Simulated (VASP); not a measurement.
# TiFeH2 (P2/m) in VASP: reference runs, part 2 of 2

VASP 6.6.1. The steps go on from the part before.

**3. Single point, PBE, collinear spin, ferromagnetic start**

INCAR

```
PREC = Accurate ; ENCUT = 520
EDIFF = 1E-7 ; ISMEAR = -1
SIGMA = 0.05 ; LREAL = False
LASPH = True ; NELM = 120
ALGO = Normal ; ISIF = 2
LWAVE = False ; LCHARG = False
ISPIN = 2 ; MAGMOM = 3 3 1 1 0 0 0 0
LORBIT = 11 ; LMAXMIX = 4
GGA = PE ; NBANDS = 36
```

KPOINTS

```
regular mesh
0
Gamma
  6 9 6
```

POSCAR

```
TiFeH2
1.0
    4.6970000000      0.0000000000      0.0000000000
    0.0000000000      2.8350000000      0.0000000000
   -0.5778385306      0.0000000000      4.6724048019
Fe Ti H
2 2 4
Direct
    0.7360000000      0.0000000000      0.2000000000
    0.2640000000      0.0000000000      0.8000000000
    0.2310000000      0.5000000000      0.2740000000
    0.7690000000      0.5000000000      0.7260000000
    0.5000000000      0.0000000000      0.5000000000
    0.5000000000      0.5000000000      0.0000000000
    0.0000000000      0.0000000000      0.5000000000
    0.0000000000      0.0000000000      0.0000000000
```

Potentials or basis: VASP PAW PBE potentials, release 64 (Fe, Ti_sv, H).

Run with:

```sh
> cat potpaw_PBE.64/Fe/POTCAR potpaw_PBE.64/Ti_sv/POTCAR potpaw_PBE.64/H/POTCAR > POTCAR
> mpirun -np 1 vasp_std > vasp.out
```

OUTCAR:

```text
PREC = Accurate
   ENCUT = 520
   EDIFF = 1E-7
   ISMEAR = -1
   LREAL = False
   LASPH = True
   NELM = 120
   ISIF = 2
   ISPIN = 2
   LORBIT = 11
   GGA = PE

 ion  position               nearest neighbor table
   1  0.736  0.000  0.200-   8 1.65   7 1.76   5 1.90   6 1.97   6 1.97   4 2.66   4 2.66   3 2.71
                             3 2.71   2 2.73   3 2.82   3 2.82   4 2.84   4 2.84
   2  0.264  0.000  0.800-   8 1.65   7 1.76   5 1.90   6 1.97   6 1.97   3 2.66   3 2.66   4 2.71
                             4 2.71   1 2.73   4 2.82   4 2.82   3 2.84   3 2.84
   3  0.231  0.500  0.274-   2 2.66   2 2.66   1 2.71   1 2.71   1 2.82   1 2.82   2 2.84   2 2.84

   4  0.769  0.500  0.726-   1 2.66   1 2.66   2 2.71   2 2.71   2 2.82   2 2.82   1 2.84   1 2.84

   5  0.500  0.000  0.500-   1 1.90   2 1.90
   6  0.500  0.500  0.000-   1 1.97   2 1.97   1 1.97   2 1.97
[... 2035 lines left out ...]
     -0.28892      0.00000      2.33620         0.000000     -0.000000      0.000000
      0.00000      0.00000      0.00000         0.000000     -0.000000      0.000000
 -----------------------------------------------------------------------------------
    total drift:                                0.000000      0.000000     -0.000000

  FREE ENERGIE OF THE ION-ELECTRON SYSTEM (eV)
  ---------------------------------------------------
  free  energy   TOTEN  =       -47.6447382742 eV

  energy  without entropy=      -47.5997403766  energy(sigma->0) =      -47.62223933

 total charge

# of ion       s       p       d       tot
------------------------------------------
    1        0.426   0.528   6.443   7.397
    2        0.426   0.528   6.443   7.397
    3        2.184   6.159   1.950  10.293
    4        2.184   6.159   1.950  10.293
    5        0.522   0.026   0.000   0.547
    6        0.519   0.030   0.000   0.550
    7        0.532   0.031   0.000   0.564
    8        0.561   0.039   0.000   0.600
--------------------------------------------------
tot          7.355  13.501  16.786  37.641

 magnetization (x)

# of ion       s       p       d       tot
------------------------------------------
    1        0.005   0.005   0.497   0.508
    2        0.005   0.005   0.497   0.508
    3       -0.003  -0.004  -0.040  -0.046
    4       -0.003  -0.004  -0.040  -0.046
    5       -0.000  -0.000   0.000  -0.000
    6       -0.001  -0.001   0.000  -0.002
    7       -0.003   0.001   0.000  -0.002
    8       -0.003   0.002   0.000  -0.001
--------------------------------------------------
tot         -0.002   0.005   0.915   0.917
```

OSZICAR:

```text
N       E                     dE             d eps       ncg     rms          rms(c)
DAV:   1     0.458258954135E+03    0.45826E+03   -0.19801E+04 14448   0.152E+03
DAV:   2    -0.413625109672E+00   -0.45867E+03   -0.43895E+03 14424   0.425E+02
DAV:   3    -0.484119534476E+02   -0.47998E+02   -0.45645E+02 20576   0.135E+02
[... 13 lines left out ...]
DAV:  17    -0.476447197750E+02   -0.21119E-04   -0.10244E-04 21064   0.698E-02    0.239E-02
DAV:  18    -0.476447325019E+02   -0.12727E-04   -0.87278E-05 21544   0.630E-02    0.173E-02
DAV:  19    -0.476447370519E+02   -0.45500E-05   -0.43369E-05 20136   0.450E-02    0.837E-03
DAV:  20    -0.476447382131E+02   -0.11611E-05   -0.92599E-06 20204   0.208E-02    0.291E-03
DAV:  21    -0.476447383407E+02   -0.12760E-06   -0.22269E-06 18752   0.106E-02    0.695E-04
DAV:  22    -0.476447382742E+02    0.66511E-07   -0.19612E-07 11172   0.391E-03
   1 F= -.47644738E+02 E0= -.47622239E+02  d E =-.449979E-01  mag=     0.8788
```

Run time: 13 min. Hardware: 1 thread of Intel Xeon Platinum 8375C at 2.90GHz (Ice Lake), shared host; peak memory 0.44 GiB.

What came out:

```
Free energy                                           : -47.6447 eV
Pressure                                              : -5.1 GPa
Largest force                                         : 1.341 eV/Å
Band gap on the k mesh                                : none (metal or under the smearing width)
Net moment                                            : 0.88 μB per cell
Site moments                                          : Fe +0.51; Ti -0.05; H -0.00 μB
Valence electrons inside the program's atomic spheres : Fe 7.40; Ti 10.29; H 0.55, 0.56, 0.60
```

Forces on the atoms (eV/Å):
```
Fe  -1.304  0.000  0.313
Fe   1.304  0.000 -0.313
Ti  -0.147  0.000  0.511
Ti   0.147  0.000 -0.511
H    0.000  0.000  0.000
H    0.000  0.000  0.000
H    0.000  0.000  0.000
H    0.000  0.000  0.000
```

Stress tensor (GPa, compression positive):
```
-4.39  0.00 -1.78
 0.00 -6.03  0.00
-1.78  0.00 -4.94
```

Caveat: forces of over 1 eV/Å show positions far from the minimum, so gaps and moduli don't describe the material at rest.
